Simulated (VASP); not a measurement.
Set up this calculation in VASP 6.6.1, as the native input.

```
Task                   : md scan
Functional             : r2SCAN
Potentials or basis    : VASP PAW PBE potentials, release 64 (S, Mg)
Cutoff                 : 260 eV
k mesh                 : 5 × 5 × 5
Occupations            : gaussian, width 0.03 eV
Spin                   : no spin polarisation
Mode name              : optical mode at Gamma along x
Step ang               : 0.04
Start ang              : -0.16
Mode mass amu          : 13.8245
Ladder                 : scan
Ladder role            : point
Ladder axis            : EDIFF
Ladder value           : 1e-08
Further INCAR settings : ALGO = Normal; EDIFF = 1e-08; ISYM = 0; IBRION = 0; POTIM = 1; NSW = 9
```

The structure of MgS (Niningerite) lies in POSCAR:

```
MgS
1.0
    0.0000000000      2.6016500000      2.6016500000
    2.6016500000      0.0000000000      2.6016500000
    2.6016500000      2.6016500000      0.0000000000
S Mg
1 1
Direct
    0.5132595025      0.4867404975      0.4867404975
   -0.0174902140      0.0174902140      0.0174902140

    0.0172482924   0.0000000000   0.0000000000
   -0.0227517076   0.0000000000   0.0000000000
```

One way to write it, as run:

INCAR

```
SYSTEM = MgS
METAGGA  = R2SCAN         ! meta-GGA
LMIXTAU  = .TRUE.       
PREC     = Accurate       ! precision mode
ENCUT    = 260            ! plane-wave cutoff, eV
EDIFF    = 1E-8           ! SCF threshold, eV
ALGO     = Normal         ! electronic algorithm
LREAL    = .FALSE.        ! projectors in reciprocal space
LASPH    = .TRUE.         ! aspherical terms in the spheres
ISMEAR   = 0              ! smearing method
SIGMA    = 0.03           ! smearing width, eV
ISYM     = 0            
LWAVE    = .FALSE.        ! write WAVECAR
LCHARG   = .FALSE.        ! write CHGCAR
IBRION   = 0              ! ionic algorithm
SMASS    = -2           
POTIM    = 1              ! step
NSW      = 9              ! ionic steps
NELMIN   = 4            
KPAR     = 2
```

KPOINTS

```
Automatic mesh
0
Gamma
  5 5 5
  0 0 0
```

Potentials or basis: VASP PAW PBE potentials, release 64 (S, Mg).

Launch:

```console
$ cat potpaw_PBE.64/S/POTCAR potpaw_PBE.64/Mg/POTCAR > POTCAR
$ mpirun -np 2 vasp_std > vasp.out
```

It took 71 s on 2 MPI ranks on Intel(R) Xeon(R) 6975P-C (Granite Rapids) (shared host), peak memory 0.13 GiB a rank.
